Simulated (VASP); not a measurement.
# TiGa3 (I4/mmm) in VASP: notebook

The runs below take TiGa3 through single point, with PBEsol.

Everything below comes from runs of VASP 6.6.1. Logs are shortened: lines on timing, memory, paths and dates and some standing lists are left out, and cuts for length are marked.

**1. The cell of the first run**

The structure is tetragonal, space group I4/mmm (No. 139). Conventional cell: a = 3.769 Å, b = 3.769 Å, c = 8.742 Å, α = 90.00°, β = 90.00°, γ = 90.00°. Ti (site symmetry 4/mmm) has 12 Ga at 2.66 to 2.89 Å within 3.5 Å. Within 3.5 Å of Ga (site symmetry 4/mmm) lie 4 Ti at 2.66 Å and 8 Ga at 2.89 Å. Within 3.5 Å of Ga (site symmetry -4m2) lie 8 Ga at 2.66 to 2.89 Å and 4 Ti at 2.89 Å.

**2. Single point, PBEsol (15.52 Å³/atom)**

File INCAR:

```
SYSTEM = TiGa3
PREC     = Accurate       ! precision mode
ENCUT    = 520            ! plane-wave cutoff, eV
EDIFF    = 1E-6           ! SCF threshold, eV
ISMEAR   = 0              ! smearing method
SIGMA    = 0.05           ! smearing width, eV
LREAL    = .False.        ! projectors in reciprocal space
LASPH    = .True.         ! aspherical terms in the spheres
NELM     = 100            ! most SCF steps
ALGO     = Fast           ! electronic algorithm
ISIF     = 2              ! what is computed and relaxed
LWAVE    = .False.        ! write WAVECAR
LCHARG   = .False.        ! write CHGCAR
GGA      = PS             ! functional
NBANDS   = 34             ! bands
```

File KPOINTS:

```
Automatic mesh
0
Gamma
  12 12 12
  0 0 0
```

File POSCAR:

```
TiGa3
1.0
   -1.8842988317      1.8842988317      4.3707776028
    1.8842988317     -1.8842988317      4.3707776028
    1.8842988317      1.8842988317     -4.3707776028
Ti Ga
1 3
Direct
    0.0000000000      0.0000000000      0.0000000000
    0.5000000000      0.5000000000      0.0000000000
    0.7500000000      0.2500000000      0.5000000000
    0.2500000000      0.7500000000      0.5000000000
```

Potentials or basis: VASP PAW PBE potentials, release 64 (Ti_sv, Ga_d).

The run is started by

```
$ cat potpaw_PBE.64/Ti_sv/POTCAR potpaw_PBE.64/Ga_d/POTCAR > POTCAR
$ mpirun -np 1 vasp_std > vasp.out
```

OUTCAR:

```text
SYSTEM = TiGa3
   PREC = Accurate
   ENCUT = 520
   EDIFF = 1E-6
   ISMEAR = 0
   LREAL = .False.
   LASPH = .True.
   NELM = 100
   ISIF = 2
   GGA = PS

 ion  position               nearest neighbor table
   1  0.000  0.000  0.000-   2 2.66   2 2.66   2 2.66   2 2.66   4 2.89   3 2.89   4 2.89   4 2.89
                             3 2.89   3 2.89   4 2.89   3 2.89
   2  0.500  0.500  0.000-   1 2.66   1 2.66   1 2.66   1 2.66   4 2.89   3 2.89   4 2.89   3 2.89
                             4 2.89   4 2.89   3 2.89   3 2.89
   3  0.750  0.250  0.500-   4 2.66   4 2.66   4 2.66   4 2.66   2 2.89   1 2.89   2 2.89   1 2.89
                             2 2.89   2 2.89   1 2.89   1 2.89
   4  0.250  0.750  0.500-   3 2.66   3 2.66   3 2.66   3 2.66   2 2.89   1 2.89   2 2.89   2 2.89
                             1 2.89   1 2.89   2 2.89   1 2.89

  LATTYP: Found a body centered tetragonal cell.
 ALAT       =     3.7685976634
 C/A-ratio  =     2.3195777279

  Lattice vectors:

 A1 = (  -1.8842988317,   1.8842988317,   4.3707776028)
 A2 = (   1.8842988317,  -1.8842988317,   4.3707776028)
 A3 = (   1.8842988317,   1.8842988317,  -4.3707776028)

Analysis of symmetry for initial positions (statically):
=====================================================================
 Subroutine PRICEL returns:
 Original cell was already a primitive cell.

 Routine SETGRP: Setting up the symmetry group for a
 body centered tetragonal supercell.

 Subroutine GETGRP returns: Found 16 space group operations
 (whereof 16 operations were pure point group operations)
 out of a pool of 16 trial point group operations.

The static configuration has the point symmetry D_4h.

Analysis of symmetry for dynamics (positions and initial velocities):
=====================================================================
 Subroutine PRICEL returns:
 Original cell was already a primitive cell.

 Routine SETGRP: Setting up the symmetry group for a
 body centered tetragonal supercell.

 Subroutine GETGRP returns: Found 16 space group operations
 (whereof 16 operations were pure point group operations)
 out of a pool of 16 trial point group operations.

The dynamic configuration has the point symmetry D_4h.

 Subroutine INISYM returns: Found 16 space group operations
 (whereof 16 operations are pure point group operations),
 and found     1 'primitive' translations

----------------------------------------------------------------------------------------

                                     Primitive cell

  volume of cell :      62.0752

  direct lattice vectors                    reciprocal lattice vectors
    -1.884298832  1.884298832  4.370777603     0.000000000  0.265350693  0.114396120
     1.884298832 -1.884298832  4.370777603     0.265350693  0.000000000  0.114396120
     1.884298832  1.884298832 -4.370777603     0.265350693  0.265350693  0.000000000

  length of vectors
     5.119068375  5.119068375  5.119068375     0.288959275  0.288959275  0.375262548

  position of ions in fractional coordinates (direct lattice)
     0.000000000  0.000000000  0.000000000
     0.500000000  0.500000000  0.000000000
     0.750000000  0.250000000  0.500000000
     0.250000000  0.750000000  0.500000000

  ion indices of the primitive-cell ions
   primitive index   ion index
                 1           1
                 2           2
                 3           3
                 4           4

----------------------------------------------------------------------------------------

 KPOINTS: Automatic mesh

Automatic generation of k-mesh.
 Grid dimensions read from file:
 generate k-points for:   12   12   12

 Generating k-lattice:

  Cartesian coordinates                     Fractional coordinates (reciprocal lattice)
     0.000000000  0.022112558  0.009533010     0.083333333 -0.000000000  0.000000000
     0.022112558  0.000000000  0.009533010    -0.000000000  0.083333333  0.000000000
     0.022112558  0.022112558  0.000000000     0.000000000  0.000000000  0.083333333

  Length of vectors
     0.024079940  0.024079940  0.031271879

  Shift w.r.t. Gamma in fractional coordinates (k-lattice)
     0.000000000  0.000000000  0.000000000

 Subroutine IBZKPT returns following result:
 ===========================================

 Found    163 irreducible k-points:

 Following reciprocal coordinates:
            Coordinates               Weight
  0.000000  0.000000  0.000000      1.000000
  0.083333  0.000000 -0.000000      8.000000
  0.166667  0.000000 -0.000000      8.000000
  0.250000  0.000000 -0.000000      8.000000
  0.333333  0.000000 -0.000000      8.000000
  0.416667  0.000000  0.000000      8.000000
[... 16 lines left out ...]
  0.500000  0.166667  0.000000     16.000000
 -0.416667  0.166667  0.000000     16.000000
 [... further k-points ...]
   k-points           NKPTS =    163   k-points in BZ     NKDIM =    163   number of bands    NBANDS=     34
   number of dos      NEDOS =    301   number of ions     NIONS =      4
   total plane-waves  NPLWV =  64000
   dimension x,y,z NGX =    40 NGY =   40 NGZ =   40
   dimension x,y,z NGXF=    80 NGYF=   80 NGZF=   80
   ions per type =               1   3
   NGX,Y,Z   is equivalent  to a cutoff of  12.99, 12.99, 12.99 a.u.
   NGXF,Y,Z  is equivalent  to a cutoff of  25.98, 25.98, 25.98 a.u.
 SYSTEM =  TiGa3
   PREC   = accura    normal or accurate (medium, high low for compatibility)
   ISTART =      0    job   : 0-new  1-cont  2-samecut
   ICHARG =      2    charge: 1-file 2-atom 10-const
   ISPIN  =      1    spin polarized calculation?
   LNONCOLLINEAR =      F non collinear calculations
   LSORBIT =      F    spin-orbit coupling
   LASPH  =      T    aspherical Exc in radial PAW
   ENCUT  =  520.0 eV  38.22 Ry    6.18 a.u.   9.52  9.52  9.52*2*pi/ulx,y,z
   NELM   =    100;   NELMIN=  2; NELMDL= -5     # of ELM steps
   EDIFF  = 0.1E-05   stopping-criterion for ELM
   LREAL  =      F    real-space projection
   EDIFFG = 0.1E-04   stopping-criterion for IOM
   NSW    =      0    number of steps for IOM
   IBRION =     -1    ionic relax: 0-MD 1-quasi-New 2-CG
   NFREE  =      0    steps in history (QN), initial steepest desc. (CG)
   ISIF   =      2    stress and relaxation
   ISYM   =      2    0-nonsym 1-usesym 2-fastsym
   POTIM  = 0.5000    time-step for ionic-motion
   TEBEG  =    0.0;   TEEND  =   0.0 temperature during run
   PSTRESS=    0.0 pullay stress
   NELECT =      51.0000    total number of electrons
   NUPDOWN=      -1.0000    fix difference up-down
   EMIN   =  10.00;   EMAX   =-10.00  energy-range for DOS
   EFERMI =   0.00;   METHOD = LEGACY
   ISMEAR =     0;   SIGMA  =   0.05  broadening in eV -4-tet -1-fermi 0-gaus
   EFERMI_NEDOS =   21; number of points for ismear=-14 and -15
   IALGO  =     68    algorithm
   IMIX   =      4    mixing-type and parameters
     AMIX     =   0.40;   BMIX     =  1.00
     AMIX_MAG =   1.60;   BMIX_MAG =  1.00
  volume/ion in A,a.u.               =      15.52       104.73
  Fermi-wavevector in a.u.,A,eV,Ry     =   1.533294  2.897506 31.987173  2.350991
  Thomas-Fermi vector in A             =   2.640381
   LORBIT       =      0    0 simple, 1 ext, 2 COOP (PROOUT), +10 PAW based schemes
   GGA     = PS    functional components
   LHFCALC =     F    Hartree Fock is set to
   AEXX    =    0.0000 exact exchange contribution
   IVDW    =     0    specifies the selected vdW correction
   LEPSILON=     F    determine dielectric tensor
   LRPA    =     F    only Hartree local field effects (RPA)
 non-spin polarized calculation
 RMM-DIIS sequential band-by-band and
 Gauss-broadening in eV      SIGMA  =   0.05
  energy-cutoff  :      520.00
  volume of cell :       62.08
 maximum number of plane-waves:      1686
 NGX is ok and might be reduce to    40
   NGX = 19   NGY = 19   NGZ = 19

 number of electron      50.9999986 magnetization

 Free energy of the ion-electron system (eV)
  ---------------------------------------------------
  ext. energy  EPLUGINS =         0.00000000
  ---------------------------------------------------
  free energy    TOTEN  =       -20.12229625 eV

  energy without entropy =      -20.12023111  energy(sigma->0) =      -20.12126368

 E-fermi :   7.6473     XC(G=0): -12.1805

 val. band max:        7.6393600298   @ k =  -0.3333   0.5000   0.2500
 cond. band min:       7.6483815920   @ k =  -0.4167   0.0833   0.0000
 fundamental gap:      0.0090215622
 Fermi energy:         7.6473006733

 k-point     1 :       0.0000    0.0000    0.0000
  band No.  band energies     occupation
      1     -48.8749      2.00000
      2     -25.2866      2.00000
      3     -25.2866      2.00000
      4     -25.2159      2.00000
      5      -7.3807      2.00000
      6      -7.2515      2.00000
[... 26 lines left out ...]
     33      11.5385      0.00000
     34      14.3936      0.00000

 k-point     2 :       0.0833    0.0000   -0.0000
  band No.  band energies     occupation
      1     -48.8748      2.00000
      2     -25.2889      2.00000
      3     -25.2865      2.00000
      4     -25.2158      2.00000
      5      -7.3698      2.00000
      6      -7.2445      2.00000
[... 26 lines left out ...]
     33      12.4201      0.00000
     34      14.4198      0.00000

 k-point     3 :       0.1667    0.0000   -0.0000
  band No.  band energies     occupation
      1     -48.8745      2.00000
      2     -25.2952      2.00000
      3     -25.2863      2.00000
      4     -25.2155      2.00000
      5      -7.3376      2.00000
      6      -7.2246      2.00000
[... 26 lines left out ...]
     33      13.5085      0.00000
     34      14.3432      0.00000

 k-point     4 :       0.2500    0.0000   -0.0000
  band No.  band energies     occupation
      1     -48.8741      2.00000
      2     -25.3038      2.00000
      3     -25.2860      2.00000
      4     -25.2151      2.00000
      5      -7.2857      2.00000
      6      -7.1963      2.00000
[... 26 lines left out ...]
     33      13.5064      0.00000
     34      14.3591      0.00000

 k-point     5 :       0.3333    0.0000   -0.0000
  band No.  band energies     occupation
      1     -48.8736      2.00000
      2     -25.3123      2.00000
      3     -25.2857      2.00000
      4     -25.2147      2.00000
      5      -7.2172      2.00000
      6      -7.1683      2.00000
[... 621 lines left out ...]
 k-point    22 :       0.4167    0.1667   -0.0000
  band No.  band energies     occupation
      1     -48.8729      2.00000
      2     -25.3172      2.00000
      3     -25.2930      2.00000
      4     -25.2137      2.00000
      5      -7.1833      2.00000
      6      -7.1586      2.00000
[... 26 lines left out ...]
     33      13.9731      0.00000
     34      14.8289      0.00000

 k-point    23 :       0.5000    0.1667    0.0000
  band No.  band energies     occupation
      1     -48.8728      2.00000
      2     -25.3194      2.00000
      3     -25.2928      2.00000
      4     -25.2134      2.00000
      5      -7.1452      2.00000
      6      -7.1368      2.00000
[... 26 lines left out ...]
     33      13.7464      0.00000
     34      14.9046      0.00000

 k-point    24 :      -0.4167    0.1667    0.0000
  band No.  band energies     occupation
      1     -48.8729      2.00000
      2     -25.3172      2.00000
      3     -25.2929      2.00000
      4     -25.2134      2.00000
      5      -7.1872      2.00000
      6      -7.1436      2.00000
[... 26 lines left out ...]
     33      14.4787      0.00000
     34      15.0420      0.00000

 [... further k-points ...]

------------------------ aborting loop because EDIFF is reached ----------------------------------------

  FORCE on cell =-STRESS in cart. coord.  units (eV):
  Direction    XX          YY          ZZ          XY          YZ          ZX
  --------------------------------------------------------------------------------------
  -------------------------------------------------------------------------------------
  Total       -0.7616673     -0.7616673     -0.7896767      0.0000000      0.0000000      0.0000000
  in kB      -19.6588285    -19.6588285    -20.3817585      0.0000000      0.0000000      0.0000000
  external PRESSURE =     -19.8998052 kB  Pullay stress =       0.0000000 kB

 VOLUME and BASIS-vectors are now :
 -----------------------------------------------------------------------------
  energy-cutoff  :      520.00
  volume of cell :       62.08
      direct lattice vectors                 reciprocal lattice vectors
    -1.884298832  1.884298832  4.370777603     0.000000000  0.265350693  0.114396120
     1.884298832 -1.884298832  4.370777603     0.265350693  0.000000000  0.114396120
     1.884298832  1.884298832 -4.370777603     0.265350693  0.265350693  0.000000000

 POSITION                                       TOTAL-FORCE (eV/Angst)
 -----------------------------------------------------------------------------------
      0.00000      0.00000      0.00000         0.000000     -0.000000     -0.000000
      0.00000      0.00000      4.37078         0.000000     -0.000000     -0.000000
     -0.00000      1.88430      2.18539        -0.000000     -0.000000      0.000000
      1.88430     -0.00000      2.18539        -0.000000      0.000000      0.000000
 -----------------------------------------------------------------------------------
    total drift:                               -0.000000     -0.000000      0.000000

  FREE ENERGIE OF THE ION-ELECTRON SYSTEM (eV)
  ---------------------------------------------------
  free  energy   TOTEN  =       -20.1222962451 eV

  energy  without entropy=      -20.1202311119  energy(sigma->0) =      -20.12126368
```

Run time: 15 min. Hardware: 1 thread of Intel Xeon Platinum 8488C (Sapphire Rapids), shared host; peak memory 0.45 GiB.

Results:

```yaml
Free_energy: -20.1223 eV
Pressure: -2.0 GPa
Band_gap_on_the_k_mesh: zero (an odd number of electrons rules out a gap without spin polarisation)
```

Caveat: the PAW data sets were made with another functional, which shifts forces and pressure a little.

**3. Single point, PBEsol (15.82 Å³/atom)**

This run uses another cell than the first one, of 15.82 Å³/atom.

File INCAR:

```
SYSTEM = TiGa3
  PREC = Accurate
  ENCUT = 520
  EDIFF = 1E-6
  ISMEAR = 0
  SIGMA = 0.05
  LREAL = .FALSE.
  LASPH = .TRUE.
  NELM = 60
  ALGO = Fast
  ISIF = 2
  LWAVE = .FALSE.
  LCHARG = .TRUE.
  GGA = PS
  LELF = .TRUE.
  LVHAR = .TRUE.
  NBANDS = 34
```

File KPOINTS:

```
Automatic mesh
0
G
  12 12 12
  0 0 0
```

File POSCAR:

```
TiGa3
1.0
   -1.8956398024      1.8956398024      4.4033154220
    1.8956398024     -1.8956398024      4.4033154220
    1.8956398024      1.8956398024     -4.4033154220
Ti Ga
1 3
Direct
    0.0000000000      0.0000000000      0.0000000000
    0.5000000000      0.5000000000      0.0000000000
    0.7500000000      0.2500000000      0.5000000000
    0.2500000000      0.7500000000      0.5000000000
```

Potentials or basis: VASP PAW PBE potentials, release 64 (Ti_sv, Ga_d).

The run is started by

```
$ cat potpaw_PBE.64/Ti_sv/POTCAR potpaw_PBE.64/Ga_d/POTCAR > POTCAR
$ mpirun -np 1 vasp_std > vasp.out
```

It took 11 min on 1 thread of Intel Xeon Platinum 8488C (Sapphire Rapids), shared host; peak memory 0.45 GiB.

It converged, with:

```
Free energy            : -20.1000 eV
Pressure               : -3.9 GPa
Band gap on the k mesh : zero (an odd number of electrons rules out a gap without spin polarisation)
```

Levels at points of the mesh, in eV from the Fermi level:
```csv
k point,band 23,band 24,band 25,band 26,band 27,band 28,band 29,band 30
"(0.00, 0.00, 0.00)",-1.24,-1.24,-1.16,0.43,1.10,2.12,2.12,3.00
"(0.50, 0.00, 0.00)",-3.81,-1.14,-0.33,0.53,1.61,2.59,2.82,3.00
"(0.50, 0.50, 0.00)",-4.06,-2.95,-2.52,-1.05,1.74,1.92,2.40,2.52
"(0.50, 0.50, 0.50)",-1.13,-1.13,-0.13,0.89,0.89,1.11,2.99,4.23
```

Caveat: the cell stands under tension; the PAW data sets were made with another functional, which shifts forces and pressure a little.
